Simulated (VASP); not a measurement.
# NbRu (P4/mmm) in VASP: vibrations by perturbation theory with PBEsol

Aim: the vibrations by perturbation theory of NbRu with PBEsol.

All numbers are computed with VASP 6.6.1; they aren't measurements. Logs are shortened: lines on timing, memory, paths and dates and some standing lists are left out, and cuts for length are marked.

## 1. The cell of the first run

Symmetry: P4/mmm, No. 123, tetragonal system. The conventional cell has a = 3.030 Å, b = 3.030 Å, c = 3.371 Å, α = 90.00°, β = 90.00°, γ = 90.00°. Within 3.6 Å of Nb (site symmetry 4/mmm) lie 8 Ru at 2.73 Å and 6 Nb at 3.03 to 3.37 Å. Ru (site symmetry 4/mmm) has 8 Nb at 2.73 Å and 6 Ru at 3.03 to 3.37 Å within 3.6 Å.

## 2. Vibrations by perturbation theory, PBEsol

Input file INCAR:

```
ALGO     = Normal         # electronic algorithm
EDIFF    = 1E-8           # SCF threshold, eV
ENCUT    = 520            # plane-wave cutoff, eV
GGA      = PS             # functional
IBRION   = 8              # ionic algorithm
ISIF     = 2              # what is computed and relaxed
ISMEAR   = 0              # smearing method
LASPH    = True           # aspherical terms in the spheres
LCHARG   = False          # write CHGCAR
LREAL    = False          # projectors in reciprocal space
LWAVE    = False          # write WAVECAR
NELM     = 80             # most SCF steps
NSW      = 1              # ionic steps
PREC     = Accurate       # precision mode
SIGMA    = 0.15           # smearing width, eV
```

Input file KPOINTS:

```
k-points
0
Gamma
  12 12 10
```

Input file POSCAR:

```
NbRu
1.0
    3.0299849053      0.0000000000      0.0000000000
    0.0000000000      3.0299849053      0.0000000000
    0.0000000000      0.0000000000      3.3713634693
Nb Ru
1 1
Direct
    0.0000000000      0.0000000000      0.0000000000
    0.5000000000      0.5000000000      0.5000000000
```

Potentials or basis: VASP PAW PBE potentials, release 64 (Nb_sv, Ru_pv).

On the command line:

```sh
$ cat potpaw_PBE.64/Nb_sv/POTCAR potpaw_PBE.64/Ru_pv/POTCAR > POTCAR
$ mpirun -np 1 vasp_std > vasp.out
```

OUTCAR:

```text
EDIFF = 1E-8
   ENCUT = 520
   GGA = PS
   IBRION = 8
   ISIF = 2
   ISMEAR = 0
   LASPH = True
   LREAL = False
   NELM = 80
   NSW = 1
   PREC = Accurate

 ion  position               nearest neighbor table
   1  0.000  0.000  0.000-   2 2.73   2 2.73   2 2.73   2 2.73   2 2.73   2 2.73   2 2.73   2 2.73

   2  0.500  0.500  0.500-   1 2.73   1 2.73   1 2.73   1 2.73   1 2.73   1 2.73   1 2.73   1 2.73

  LATTYP: Found a simple tetragonal cell.
 ALAT       =     3.0299849053
 C/A-ratio  =     1.1126667540

  Lattice vectors:

 A1 = (   3.0299849053,   0.0000000000,   0.0000000000)
 A2 = (   0.0000000000,   3.0299849053,   0.0000000000)
 A3 = (   0.0000000000,   0.0000000000,   3.3713634693)

Analysis of symmetry for initial positions (statically):
=====================================================================
 Subroutine PRICEL returns:
 Original cell was already a primitive cell.

 Routine SETGRP: Setting up the symmetry group for a
 simple tetragonal supercell.

 Subroutine GETGRP returns: Found 16 space group operations
 (whereof 16 operations were pure point group operations)
 out of a pool of 16 trial point group operations.

The static configuration has the point symmetry D_4h.

Analysis of symmetry for dynamics (positions and initial velocities):
=====================================================================
 Subroutine PRICEL returns:
 Original cell was already a primitive cell.

 Routine SETGRP: Setting up the symmetry group for a
 simple tetragonal supercell.

 Subroutine GETGRP returns: Found 16 space group operations
 (whereof 16 operations were pure point group operations)
 out of a pool of 16 trial point group operations.

The dynamic configuration has the point symmetry D_4h.

 Subroutine INISYM returns: Found 16 space group operations
 (whereof 16 operations are pure point group operations),
 and found     1 'primitive' translations

----------------------------------------------------------------------------------------

                                     Primitive cell

  volume of cell :      30.9518

  direct lattice vectors                    reciprocal lattice vectors
     3.029984905  0.000000000  0.000000000     0.330034647  0.000000000  0.000000000
     0.000000000  3.029984905  0.000000000     0.000000000  0.330034647  0.000000000
     0.000000000  0.000000000  3.371363469     0.000000000  0.000000000  0.296615897

  length of vectors
     3.029984905  3.029984905  3.371363469     0.330034647  0.330034647  0.296615897

  position of ions in fractional coordinates (direct lattice)
     0.000000000  0.000000000  0.000000000
     0.500000000  0.500000000  0.500000000

  ion indices of the primitive-cell ions
   primitive index   ion index
                 1           1
                 2           2

----------------------------------------------------------------------------------------

 KPOINTS: k-points

Automatic generation of k-mesh.
 Grid dimensions read from file:
 generate k-points for:   12   12   10

 Generating k-lattice:

  Cartesian coordinates                     Fractional coordinates (reciprocal lattice)
     0.027502887  0.000000000  0.000000000     0.083333333  0.000000000  0.000000000
     0.000000000  0.027502887  0.000000000     0.000000000  0.083333333  0.000000000
     0.000000000  0.000000000  0.029661590     0.000000000  0.000000000  0.100000000

  Length of vectors
     0.027502887  0.027502887  0.029661590

  Shift w.r.t. Gamma in fractional coordinates (k-lattice)
     0.000000000  0.000000000  0.000000000

 Subroutine IBZKPT returns following result:
 ===========================================

 Found    168 irreducible k-points:

 Following reciprocal coordinates:
            Coordinates               Weight
  0.000000  0.000000  0.000000      1.000000
  0.083333  0.000000  0.000000      4.000000
  0.166667  0.000000  0.000000      4.000000
  0.250000  0.000000  0.000000      4.000000
  0.333333  0.000000  0.000000      4.000000
  0.416667  0.000000  0.000000      4.000000
[... 16 lines left out ...]
  0.333333  0.333333  0.000000      4.000000
  0.416667  0.333333  0.000000      8.000000
 [... further k-points ...]
   k-points           NKPTS =    168   k-points in BZ     NKDIM =    168   number of bands    NBANDS=     17
   number of dos      NEDOS =    301   number of ions     NIONS =      2
   total plane-waves  NPLWV =  16128
   dimension x,y,z NGX =    24 NGY =   24 NGZ =   28
   dimension x,y,z NGXF=    48 NGYF=   48 NGZF=   56
   ions per type =               1   1
   NGX,Y,Z   is equivalent  to a cutoff of  13.17, 13.17, 13.81 a.u.
   NGXF,Y,Z  is equivalent  to a cutoff of  26.34, 26.34, 27.61 a.u.
 SYSTEM =  unknown system
   PREC   = accura    normal or accurate (medium, high low for compatibility)
   ISTART =      0    job   : 0-new  1-cont  2-samecut
   ICHARG =      2    charge: 1-file 2-atom 10-const
   ISPIN  =      1    spin polarized calculation?
   LNONCOLLINEAR =      F non collinear calculations
   LSORBIT =      F    spin-orbit coupling
   LASPH  =      T    aspherical Exc in radial PAW
   ENCUT  =  520.0 eV  38.22 Ry    6.18 a.u.   5.63  5.63  6.27*2*pi/ulx,y,z
   NELM   =     80;   NELMIN=  2; NELMDL= -5     # of ELM steps
   EDIFF  = 0.1E-07   stopping-criterion for ELM
   LREAL  =      F    real-space projection
   EDIFFG = 0.1E-06   stopping-criterion for IOM
   NSW    =      1    number of steps for IOM
   IBRION =      8    ionic relax: 0-MD 1-quasi-New 2-CG
   NFREE  =      0    steps in history (QN), initial steepest desc. (CG)
   ISIF   =      2    stress and relaxation
   ISYM   =      2    0-nonsym 1-usesym 2-fastsym
   POTIM  = 0.5000    time-step for ionic-motion
   TEBEG  =    0.0;   TEEND  =   0.0 temperature during run
   PSTRESS=    0.0 pullay stress
   NELECT =      27.0000    total number of electrons
   NUPDOWN=      -1.0000    fix difference up-down
   EMIN   =  10.00;   EMAX   =-10.00  energy-range for DOS
   EFERMI =   0.00;   METHOD = LEGACY
   ISMEAR =     0;   SIGMA  =   0.15  broadening in eV -4-tet -1-fermi 0-gaus
   EFERMI_NEDOS =   21; number of points for ismear=-14 and -15
   IALGO  =     38    algorithm
   IMIX   =      4    mixing-type and parameters
     AMIX     =   0.40;   BMIX     =  1.00
     AMIX_MAG =   1.60;   BMIX_MAG =  1.00
  volume/ion in A,a.u.               =      15.48       104.44
  Fermi-wavevector in a.u.,A,eV,Ry     =   1.564230  2.955966 33.290942  2.446815
  Thomas-Fermi vector in A             =   2.666884
   LORBIT       =      0    0 simple, 1 ext, 2 COOP (PROOUT), +10 PAW based schemes
   GGA     = PS    functional components
   LHFCALC =     F    Hartree Fock is set to
   AEXX    =    0.0000 exact exchange contribution
   IVDW    =     0    specifies the selected vdW correction
   LEPSILON=     F    determine dielectric tensor
   LRPA    =     F    only Hartree local field effects (RPA)
 non-spin polarized calculation
 Gauss-broadening in eV      SIGMA  =   0.15
  energy-cutoff  :      520.00
  volume of cell :       30.95
 maximum number of plane-waves:       849
 NGX is ok and might be reduce to    24
   NGX = 11   NGY = 11   NGZ = 13

--------------------------------------- Ionic step        1  -------------------------------------------

 number of electron      27.0000003 magnetization

 Free energy of the ion-electron system (eV)
  ---------------------------------------------------
  ext. energy  EPLUGINS =         0.00000000
  ---------------------------------------------------
  free energy    TOTEN  =       -21.48448299 eV

  energy without entropy =      -21.45511415  energy(sigma->0) =      -21.46979857

 E-fermi :  12.6363     XC(G=0): -13.4684

 val. band max:       12.6357264944   @ k =   0.2500   0.0000   0.4000
 cond. band min:      12.6374408648   @ k =   0.4167   0.4167   0.4000
 fundamental gap:      0.0017143704
 Fermi energy:        12.6362726488

 k-point     1 :       0.0000    0.0000    0.0000
  band No.  band energies     occupation
      1     -42.6334      2.00000
      2     -30.2209      2.00000
      3     -30.1443      2.00000
      4     -30.1443      2.00000
      5     -18.6031      2.00000
      6     -18.4303      2.00000
[... 457 lines left out ...]
      4     -30.1812      2.00000
      5     -18.9097      2.00000
      6     -18.7940      2.00000
[... 9 lines left out ...]
     16      14.9051      0.00000
     17      15.5025      0.00000

 [... further k-points ...]
[... 5 lines left out ...]
  --------------------------------------------------------------------------------------
  -------------------------------------------------------------------------------------
  Total       -0.0132784     -0.0132784     -0.0803458      0.0000000      0.0000000      0.0000000
  in kB       -0.6873384     -0.6873384     -4.1589865      0.0000000      0.0000000      0.0000000
  external PRESSURE =      -1.8445544 kB  Pullay stress =       0.0000000 kB

 VOLUME and BASIS-vectors are now :
 -----------------------------------------------------------------------------
  energy-cutoff  :      520.00
  volume of cell :       30.95
      direct lattice vectors                 reciprocal lattice vectors
     3.029984905  0.000000000  0.000000000     0.330034647  0.000000000  0.000000000
     0.000000000  3.029984905  0.000000000     0.000000000  0.330034647  0.000000000
     0.000000000  0.000000000  3.371363469     0.000000000  0.000000000  0.296615897

 POSITION                                       TOTAL-FORCE (eV/Angst)
 -----------------------------------------------------------------------------------
      0.00000      0.00000      0.00000         0.000000      0.000000      0.000000
      1.51499      1.51499      1.68568         0.000000      0.000000      0.000000
 -----------------------------------------------------------------------------------
    total drift:                                0.000000      0.000000     -0.000000

  FREE ENERGIE OF THE ION-ELECTRON SYSTEM (eV)
  ---------------------------------------------------
  free  energy   TOTEN  =       -21.4844829907 eV

  energy  without entropy=      -21.4551141539  energy(sigma->0) =      -21.46979857

[... ionic steps 2 to 3 ...]

--------------------------------------- Ionic step        4  -------------------------------------------

------------------------ aborting loop because EDIFF is reached ----------------------------------------
[... 11 lines left out ...]
[... ionic steps 8 to 8 ...]

--------------------------------------- Ionic step        9  -------------------------------------------

 Free energy of the ion-electron system (eV)
  ---------------------------------------------------
  ---------------------------------------------------
  free energy    TOTEN  =        -0.67666715 eV

  energy without entropy =       -0.67666717

------------------------ aborting loop because EDIFF is reached ----------------------------------------

 INTERNAL STRAIN TENSOR  FOR ION    2  DIRECTION 3   (eV/Angst):
 -----------------------------------------------------------------------------
    -0.04215  0.00000  0.00000
     0.00000 -0.04215  0.00000
    -0.00000  0.00000  0.04783

 INTERNAL STRAIN TENSOR FOR ION    2 for displacements in x,y,z  (eV/Angst):
          X           Y           Z          XY          YZ          ZX
  --------------------------------------------------------------------------------
  x     0.00000     0.00000     0.00000     0.00000     0.00000     0.00000
  y     0.00000     0.00000     0.00000     0.00000     0.00000     0.00000
  z     0.00000     0.00000     0.00000     0.00000     0.00000     0.00000

 SECOND DERIVATIVES (NOT SYMMETRIZED)
 ------------------------------------
               1X          1Y          1Z          2X          2Y          2Z
  1X    -4.703566    0.000000    0.000000    4.703566    0.000000    0.000000
  1Y     0.000000   -4.703566    0.000000    0.000000    4.703566    0.000000
  1Z     0.000000    0.000000   -3.505060    0.000000    0.000000    3.505060
  2X     4.678913    0.000000    0.000000   -4.678913    0.000000    0.000000
  2Y     0.000000    4.678913    0.000000    0.000000   -4.678913    0.000000
  2Z     0.000000    0.000000    3.455059    0.000000   -0.000000   -3.455059

 Eigenvectors and eigenvalues of the dynamical matrix
 ----------------------------------------------------

   1 f  =    4.866929 THz    30.579818 2PiTHz  162.343284 cm-1    20.127993 meV
             X         Y         Z           dx          dy          dz
      0.000000  0.000000  0.000000     0.722734   -0.000000    0.000000
      1.514992  1.514992  1.685682    -0.691126    0.000000    0.000000
[... 21 lines left out ...]
   6 f/i=    0.015040 THz     0.094501 2PiTHz    0.501688 cm-1     0.062201 meV
             X         Y         Z           dx          dy          dz
      0.000000  0.000000  0.000000    -0.000000   -0.000000    0.689480
      1.514992  1.514992  1.685682    -0.000000   -0.000000    0.724304

--------------------------------------------------------------------------------------------------------

 ELASTIC MODULI CONTR FROM IONIC RELAXATION (kBar)
 Direction    XX          YY          ZZ          XY          YZ          ZX
 --------------------------------------------------------------------------------
 XX           0.0000      0.0000      0.0000      0.0000      0.0000      0.0000
 YY           0.0000      0.0000      0.0000      0.0000      0.0000      0.0000
 ZZ           0.0000      0.0000      0.0000      0.0000      0.0000      0.0000
 XY           0.0000      0.0000      0.0000      0.0000      0.0000      0.0000
 YZ           0.0000      0.0000      0.0000      0.0000      0.0000      0.0000
 ZX           0.0000      0.0000      0.0000      0.0000      0.0000      0.0000
 --------------------------------------------------------------------------------
```

Wall time 31 min (1 thread of Oxide Virtual Turin-like, shared host); peak memory 0.41 GiB.

Results:

* Highest phonon frequency at Γ: 162 cm⁻¹

Phonon frequencies in cm⁻¹ (negative: imaginary):
```
              q point         frequencies
(0.000, 0.000, 0.000)  -1 0 0 140 162 162
```

Caveat: the PAW data sets were made with another functional, which shifts forces and pressure a little.
